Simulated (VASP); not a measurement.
# Ga3Sn in VASP: notebook

Runs on Ga3Sn. Level: PBEsol. Tasks: single point.

All numbers are computed with VASP 6.6.1; they aren't measurements. Logs are shortened: lines on timing, memory, paths and dates and some standing lists are left out, and cuts for length are marked.

**1. The cell of the first run**

Symmetry: Pm-3m, No. 221, cubic system. The conventional cell has a = 4.375 Å, b = 4.375 Å, c = 4.375 Å, α = 90.00°, β = 90.00°, γ = 90.00°. Within 4.1 Å of Ga (site symmetry 4/mmm) lie 8 Ga at 3.09 Å and 4 Sn at 3.09 Å. Sn (site symmetry m-3m) has 12 Ga at 3.09 Å within 4.1 Å.

**2. Single point, PBEsol**

INCAR

```
  PREC = Accurate
  ENCUT = 520
  EDIFF = 1E-6
  ISMEAR = -1
  SIGMA = 0.05
  LREAL = F
  LASPH = T
  NELM = 100
  ALGO = Normal
  ISIF = 2
  LWAVE = F
  LCHARG = T
  GGA = PS
  LELF = T
  LVHAR = T
  NBANDS = 34
```

KPOINTS

```
Automatic mesh
0
Gamma
  5 5 5
```

POSCAR

```
Ga3Sn
1.0
    4.3752430000      0.0000000000      0.0000000000
    0.0000000000      4.3752430000      0.0000000000
    0.0000000000      0.0000000000      4.3752430000
Ga Sn
3 1
Direct
    0.0000000000      0.5000000000      0.5000000000
    0.5000000000      0.0000000000      0.5000000000
    0.5000000000      0.5000000000      0.0000000000
    0.0000000000      0.0000000000      0.0000000000
```

Potentials or basis: VASP PAW PBE potentials, release 64 (Ga_d, Sn_d).

The run is started by

```sh
cat potpaw_PBE.64/Ga_d/POTCAR potpaw_PBE.64/Sn_d/POTCAR > POTCAR
mpirun -np 1 vasp_std > vasp.out
```

OUTCAR:

```text
PREC = Accurate
   ENCUT = 520
   EDIFF = 1E-6
   ISMEAR = -1
   LREAL = F
   LASPH = T
   NELM = 100
   ISIF = 2
   GGA = PS

 ion  position               nearest neighbor table
   1  0.000  0.500  0.500-   4 3.09   4 3.09   4 3.09   4 3.09
   2  0.500  0.000  0.500-   4 3.09   4 3.09   4 3.09   4 3.09
   3  0.500  0.500  0.000-   4 3.09   4 3.09   4 3.09   4 3.09
   4  0.000  0.000  0.000-   1 3.09   2 3.09   3 3.09   1 3.09   2 3.09   1 3.09   3 3.09   1 3.09
                             2 3.09   3 3.09   2 3.09   3 3.09

  LATTYP: Found a simple cubic cell.
 ALAT       =     4.3752430000

  Lattice vectors:

 A1 = (   4.3752430000,   0.0000000000,   0.0000000000)
 A2 = (   0.0000000000,   4.3752430000,   0.0000000000)
 A3 = (   0.0000000000,   0.0000000000,   4.3752430000)

Analysis of symmetry for initial positions (statically):
=====================================================================
 Subroutine PRICEL returns:
 Original cell was already a primitive cell.

 Routine SETGRP: Setting up the symmetry group for a
 simple cubic supercell.

 Subroutine GETGRP returns: Found 48 space group operations
 (whereof 48 operations were pure point group operations)
 out of a pool of 48 trial point group operations.

The static configuration has the point symmetry O_h .

Analysis of symmetry for dynamics (positions and initial velocities):
=====================================================================
 Subroutine PRICEL returns:
 Original cell was already a primitive cell.

 Routine SETGRP: Setting up the symmetry group for a
 simple cubic supercell.

 Subroutine GETGRP returns: Found 48 space group operations
 (whereof 48 operations were pure point group operations)
 out of a pool of 48 trial point group operations.

The dynamic configuration has the point symmetry O_h .

 Subroutine INISYM returns: Found 48 space group operations
 (whereof 48 operations are pure point group operations),
 and found     1 'primitive' translations

----------------------------------------------------------------------------------------

                                     Primitive cell

  volume of cell :      83.7542

  direct lattice vectors                    reciprocal lattice vectors
     4.375243000  0.000000000  0.000000000     0.228558734  0.000000000  0.000000000
     0.000000000  4.375243000  0.000000000     0.000000000  0.228558734  0.000000000
     0.000000000  0.000000000  4.375243000     0.000000000  0.000000000  0.228558734

  length of vectors
     4.375243000  4.375243000  4.375243000     0.228558734  0.228558734  0.228558734

  position of ions in fractional coordinates (direct lattice)
     0.000000000  0.500000000  0.500000000
     0.500000000  0.000000000  0.500000000
     0.500000000  0.500000000  0.000000000
     0.000000000  0.000000000  0.000000000

  ion indices of the primitive-cell ions
   primitive index   ion index
                 1           1
                 2           2
                 3           3
                 4           4

----------------------------------------------------------------------------------------

 KPOINTS: Automatic mesh

Automatic generation of k-mesh.
 Grid dimensions read from file:
 generate k-points for:    5    5    5

 Generating k-lattice:

  Cartesian coordinates                     Fractional coordinates (reciprocal lattice)
     0.045711747  0.000000000  0.000000000     0.200000000  0.000000000  0.000000000
     0.000000000  0.045711747  0.000000000     0.000000000  0.200000000  0.000000000
     0.000000000  0.000000000  0.045711747     0.000000000  0.000000000  0.200000000

  Length of vectors
     0.045711747  0.045711747  0.045711747

  Shift w.r.t. Gamma in fractional coordinates (k-lattice)
     0.000000000  0.000000000  0.000000000

 Subroutine IBZKPT returns following result:
 ===========================================

 Found     10 irreducible k-points:

 Following reciprocal coordinates:
            Coordinates               Weight
  0.000000  0.000000  0.000000      1.000000
  0.200000  0.000000  0.000000      6.000000
  0.400000  0.000000  0.000000      6.000000
  0.200000  0.200000  0.000000     12.000000
  0.400000  0.200000  0.000000     24.000000
  0.400000  0.400000  0.000000     12.000000
  0.200000  0.200000  0.200000      8.000000
  0.400000  0.200000  0.200000     24.000000
  0.400000  0.400000  0.200000     24.000000
  0.400000  0.400000  0.400000      8.000000
   k-points           NKPTS =     10   k-points in BZ     NKDIM =     10   number of bands    NBANDS=     34
   number of dos      NEDOS =    301   number of ions     NIONS =      4
   total plane-waves  NPLWV =  46656
   dimension x,y,z NGX =    36 NGY =   36 NGZ =   36
   dimension x,y,z NGXF=    72 NGYF=   72 NGZF=   72
   ions per type =               3   1
   NGX,Y,Z   is equivalent  to a cutoff of  13.68, 13.68, 13.68 a.u.
   NGXF,Y,Z  is equivalent  to a cutoff of  27.36, 27.36, 27.36 a.u.
 SYSTEM =  unknown system
   PREC   = accura    normal or accurate (medium, high low for compatibility)
   ISTART =      0    job   : 0-new  1-cont  2-samecut
   ICHARG =      2    charge: 1-file 2-atom 10-const
   ISPIN  =      1    spin polarized calculation?
   LNONCOLLINEAR =      F non collinear calculations
   LSORBIT =      F    spin-orbit coupling
   LASPH  =      T    aspherical Exc in radial PAW
   ENCUT  =  520.0 eV  38.22 Ry    6.18 a.u.   8.14  8.14  8.14*2*pi/ulx,y,z
   NELM   =    100;   NELMIN=  2; NELMDL= -5     # of ELM steps
   EDIFF  = 0.1E-05   stopping-criterion for ELM
   LREAL  =      F    real-space projection
   EDIFFG = 0.1E-04   stopping-criterion for IOM
   NSW    =      0    number of steps for IOM
   IBRION =     -1    ionic relax: 0-MD 1-quasi-New 2-CG
   NFREE  =      0    steps in history (QN), initial steepest desc. (CG)
   ISIF   =      2    stress and relaxation
   ISYM   =      2    0-nonsym 1-usesym 2-fastsym
   POTIM  = 0.5000    time-step for ionic-motion
   TEBEG  =    0.0;   TEEND  =   0.0 temperature during run
   PSTRESS=    0.0 pullay stress
   NELECT =      53.0000    total number of electrons
   NUPDOWN=      -1.0000    fix difference up-down
   EMIN   =  10.00;   EMAX   =-10.00  energy-range for DOS
   EFERMI =   0.00;   METHOD = LEGACY
   ISMEAR =    -1;   SIGMA  =   0.05  broadening in eV -4-tet -1-fermi 0-gaus
   EFERMI_NEDOS =   21; number of points for ismear=-14 and -15
   IALGO  =     38    algorithm
   IMIX   =      4    mixing-type and parameters
     AMIX     =   0.40;   BMIX     =  1.00
     AMIX_MAG =   1.60;   BMIX_MAG =  1.00
  volume/ion in A,a.u.               =      20.94       141.30
  Fermi-wavevector in a.u.,A,eV,Ry     =   1.405501  2.656012 26.877413  1.975434
  Thomas-Fermi vector in A             =   2.527956
   LORBIT       =      0    0 simple, 1 ext, 2 COOP (PROOUT), +10 PAW based schemes
   GGA     = PS    functional components
   LHFCALC =     F    Hartree Fock is set to
   AEXX    =    0.0000 exact exchange contribution
   IVDW    =     0    specifies the selected vdW correction
   LEPSILON=     F    determine dielectric tensor
   LRPA    =     F    only Hartree local field effects (RPA)
 non-spin polarized calculation
  energy-cutoff  :      520.00
  volume of cell :       83.75
 maximum number of plane-waves:      2301
 NGX is ok and might be reduce to    36
   NGX = 17   NGY = 17   NGZ = 17

 number of electron      52.9999992 magnetization

 Free energy of the ion-electron system (eV)
  ---------------------------------------------------
  ext. energy  EPLUGINS =         0.00000000
  ---------------------------------------------------
  free energy    TOTEN  =       -14.00676614 eV

  energy without entropy =      -13.98321897  energy(sigma->0) =      -13.99499255

 E-fermi :   6.3322     XC(G=0): -10.9446

 val. band max:        6.3000174830   @ k =   0.2000   0.2000   0.0000
 cond. band min:       6.4834254032   @ k =   0.4000   0.4000   0.2000
 fundamental gap:      0.1834079202
 Fermi energy:         6.3322444147

 k-point     1 :       0.0000    0.0000    0.0000
  band No.  band energies     occupation
      1     -15.0615      2.00000
      2     -15.0615      2.00000
      3     -15.0557      2.00000
      4     -15.0557      2.00000
      5     -15.0557      2.00000
      6      -8.6811      2.00000
[... 26 lines left out ...]
     33      10.3192      0.00000
     34      13.6065      0.00000

 k-point     2 :       0.2000    0.0000    0.0000
  band No.  band energies     occupation
      1     -15.0608      2.00000
      2     -15.0566      2.00000
      3     -15.0563      2.00000
      4     -15.0563      2.00000
      5     -15.0555      2.00000
      6      -8.6650      2.00000
[... 26 lines left out ...]
     33      10.6641      0.00000
     34      14.0811      0.00000

 k-point     3 :       0.4000    0.0000    0.0000
  band No.  band energies     occupation
      1     -15.0597      2.00000
      2     -15.0575      2.00000
      3     -15.0575      2.00000
      4     -15.0552      2.00000
      5     -15.0487      2.00000
      6      -8.6577      2.00000
[... 26 lines left out ...]
     33      11.7098      0.00000
     34      13.4235      0.00000

 k-point     4 :       0.2000    0.2000    0.0000
  band No.  band energies     occupation
      1     -15.0586      2.00000
      2     -15.0572      2.00000
      3     -15.0562      2.00000
      4     -15.0561      2.00000
      5     -15.0538      2.00000
      6      -8.6522      2.00000
[... 26 lines left out ...]
     33      10.9985      0.00000
     34      13.3826      0.00000

 k-point     5 :       0.4000    0.2000    0.0000
  band No.  band energies     occupation
      1     -15.0598      2.00000
      2     -15.0573      2.00000
      3     -15.0566      2.00000
      4     -15.0559      2.00000
      5     -15.0467      2.00000
      6      -8.6391      2.00000
[... 26 lines left out ...]
     33      11.1638      0.00000
     34      11.6938      0.00000

 k-point     6 :       0.4000    0.4000    0.0000
  band No.  band energies     occupation
      1     -15.0635      2.00000
      2     -15.0571      2.00000
      3     -15.0570      2.00000
      4     -15.0538      2.00000
      5     -15.0415      2.00000
      6      -8.6091      2.00000
[... 26 lines left out ...]
     33      12.5312      0.00000
     34      12.5822      0.00000

 k-point     7 :       0.2000    0.2000    0.2000
  band No.  band energies     occupation
      1     -15.0577      2.00000
      2     -15.0577      2.00000
      3     -15.0574      2.00000
      4     -15.0533      2.00000
      5     -15.0533      2.00000
      6      -8.6534      2.00000
[... 26 lines left out ...]
     33      11.3591      0.00000
     34      11.3591      0.00000

 k-point     8 :       0.4000    0.2000    0.2000
  band No.  band energies     occupation
      1     -15.0597      2.00000
      2     -15.0596      2.00000
      3     -15.0573      2.00000
      4     -15.0528      2.00000
      5     -15.0457      2.00000
      6      -8.6361      2.00000
[... 26 lines left out ...]
     33      11.5546      0.00000
     34      12.3432      0.00000

 k-point     9 :       0.4000    0.4000    0.2000
  band No.  band energies     occupation
      1     -15.0634      2.00000
      2     -15.0595      2.00000
      3     -15.0594      2.00000
      4     -15.0493      2.00000
      5     -15.0417      2.00000
      6      -8.6293      2.00000
[... 26 lines left out ...]
     33      12.8533      0.00000
     34      12.8840      0.00000

 k-point    10 :       0.4000    0.4000    0.4000
  band No.  band energies     occupation
      1     -15.0632      2.00000
      2     -15.0632      2.00000
      3     -15.0632      2.00000
      4     -15.0419      2.00000
      5     -15.0419      2.00000
      6      -8.6583      2.00000
[... 26 lines left out ...]
     33      14.0846      0.00000
     34      14.0847      0.00000

------------------------ aborting loop because EDIFF is reached ----------------------------------------

  FORCE on cell =-STRESS in cart. coord.  units (eV):
  Direction    XX          YY          ZZ          XY          YZ          ZX
  --------------------------------------------------------------------------------------
  -------------------------------------------------------------------------------------
  Total       -0.9014093     -0.9014093     -0.9014093      0.0000000      0.0000000     -0.0000000
  in kB      -17.2435268    -17.2435268    -17.2435268      0.0000000      0.0000000     -0.0000000
  external PRESSURE =     -17.2435268 kB  Pullay stress =       0.0000000 kB

 VOLUME and BASIS-vectors are now :
 -----------------------------------------------------------------------------
  energy-cutoff  :      520.00
  volume of cell :       83.75
      direct lattice vectors                 reciprocal lattice vectors
     4.375243000  0.000000000  0.000000000     0.228558734  0.000000000  0.000000000
     0.000000000  4.375243000  0.000000000     0.000000000  0.228558734  0.000000000
     0.000000000  0.000000000  4.375243000     0.000000000  0.000000000  0.228558734

 POSITION                                       TOTAL-FORCE (eV/Angst)
 -----------------------------------------------------------------------------------
      0.00000      2.18762      2.18762         0.000000      0.000000      0.000000
      2.18762      0.00000      2.18762         0.000000      0.000000      0.000000
      2.18762      2.18762      0.00000         0.000000      0.000000      0.000000
      0.00000      0.00000      0.00000         0.000000      0.000000      0.000000
 -----------------------------------------------------------------------------------
    total drift:                                0.000000      0.000000      0.000000

  FREE ENERGIE OF THE ION-ELECTRON SYSTEM (eV)
  ---------------------------------------------------
  free  energy   TOTEN  =       -14.0067661417 eV

  energy  without entropy=      -13.9832189650  energy(sigma->0) =      -13.99499255
```

It took 26 s on 1 thread of Intel Xeon Platinum 8259CL at 2.50GHz (Skylake/Cascade Lake), shared host; peak memory 0.2 GiB.

What came out:

```yaml
Free_energy: -14.0068 eV
Pressure: -1.7 GPa
Band_gap_on_the_k_mesh: zero (an odd number of electrons rules out a gap without spin polarisation)
```

Caveat: the PAW data sets were made with another functional, which shifts forces and pressure a little; spin-orbit coupling is left out, which moves the levels of the heavy elements.

**3. Single point, PBEsol**

INCAR

```
SYSTEM = Ga3Sn
  PREC = Accurate
  ENCUT = 520
  EDIFF = 1E-6
  ISMEAR = -1
  SIGMA = 0.05
  LREAL = .FALSE.
  LASPH = .TRUE.
  NELM = 100
  ALGO = Normal
  ISIF = 2
  LWAVE = .FALSE.
  LCHARG = .FALSE.
  GGA = PS
  NBANDS = 34
```

KPOINTS

```
regular mesh
0
G
  5 5 5
  0 0 0
```

Changes to POSCAR since step 2:

```diff
@@ -9,3 +9,3 @@
     0.0000000000      0.5000000000      0.5000000000
-    0.5000000000      0.0000000000      0.5000000000
+    0.4954288253      0.0000000000      0.5000000000
     0.5000000000      0.5000000000      0.0000000000
```

Potentials or basis: VASP PAW PBE potentials, release 64 (Ga_d, Sn_d).

The run is started by

```sh
cat potpaw_PBE.64/Ga_d/POTCAR potpaw_PBE.64/Sn_d/POTCAR > POTCAR
mpirun -np 1 vasp_std > vasp.out
```

It took 56 s on 1 thread of Intel Xeon Platinum 8259CL at 2.50GHz (Skylake/Cascade Lake), shared host; peak memory 0.24 GiB.

Results (log left out):

```
Free energy            : -14.0065 eV
Pressure               : -1.7 GPa
Largest force          : 0.025 eV/Å
Band gap on the k mesh : zero (an odd number of electrons rules out a gap without spin polarisation)
```

Forces on the atoms (eV/Å):
```
Ga  -0.006  0.000  0.000
Ga   0.025  0.000  0.000
Ga   0.002  0.000  0.000
Sn  -0.021  0.000  0.000
```

Levels at points of the mesh, in eV from the Fermi level:
```
           k point  band 23  band 24  band 25  band 26  band 27  band 28  band 29  band 30
(0.00, 0.00, 0.00)    -3.01    -2.99    -2.99    -2.93    -2.91     3.96     3.96     3.96
```

Caveat: the PAW data sets were made with another functional, which shifts forces and pressure a little; spin-orbit coupling is left out, which moves the levels of the heavy elements.

**4. Single point, PBEsol**

INCAR

```
SYSTEM = Ga3Sn
ALGO     = Normal         ! electronic algorithm
EDIFF    = 1E-6           ! SCF threshold, eV
ENCUT    = 520            ! plane-wave cutoff, eV
GGA      = PS             ! functional
ISIF     = 2              ! what is computed and relaxed
ISMEAR   = -1             ! smearing method
LASPH    = .TRUE.         ! aspherical terms in the spheres
LCHARG   = .TRUE.         ! write CHGCAR
LELF     = .TRUE.         ! ELF
LREAL    = .FALSE.        ! projectors in reciprocal space
LVHAR    = .TRUE.       
LWAVE    = .FALSE.        ! write WAVECAR
NBANDS   = 34             ! bands
NELM     = 100            ! most SCF steps
PREC     = Accurate       ! precision mode
SIGMA    = 0.05           ! smearing width, eV
```

KPOINTS

```
k-points
0
G
  5 5 5
  0 0 0
```

Changes to POSCAR since step 3:

```diff
@@ -9,3 +9,3 @@
     0.0000000000      0.5000000000      0.5000000000
-    0.4954288253      0.0000000000      0.5000000000
+    0.4977144127      0.0000000000      0.5000000000
     0.5000000000      0.5000000000      0.0000000000
```

The run is started by

```sh
cat potpaw_PBE.64/Ga_d/POTCAR potpaw_PBE.64/Sn_d/POTCAR > POTCAR
mpirun -np 1 vasp_std > vasp.out
```

Run time: 62 s. Hardware: 1 thread of Intel Xeon Platinum 8259CL at 2.50GHz (Skylake/Cascade Lake), shared host; peak memory 0.24 GiB.

The run converged. Its results:

```
Free energy            : -14.0067 eV
Pressure               : -1.7 GPa
Largest force          : 0.012 eV/Å
Band gap on the k mesh : zero (an odd number of electrons rules out a gap without spin polarisation)
```

Forces in eV/Å, atoms in the order of the input:
```
Ga  -0.003  0.000  0.000
Ga   0.012  0.000  0.000
Ga   0.001  0.000  0.000
Sn  -0.010  0.000  0.000
```

Levels at points of the mesh, in eV from the Fermi level:
```
           k point  band 24  band 25  band 26  band 27  band 28  band 29
(0.00, 0.00, 0.00)    -2.99    -2.99    -2.93    -2.93     3.96     3.96
```

Caveat: the PAW data sets were made with another functional, which shifts forces and pressure a little; spin-orbit coupling is left out, which moves the levels of the heavy elements.
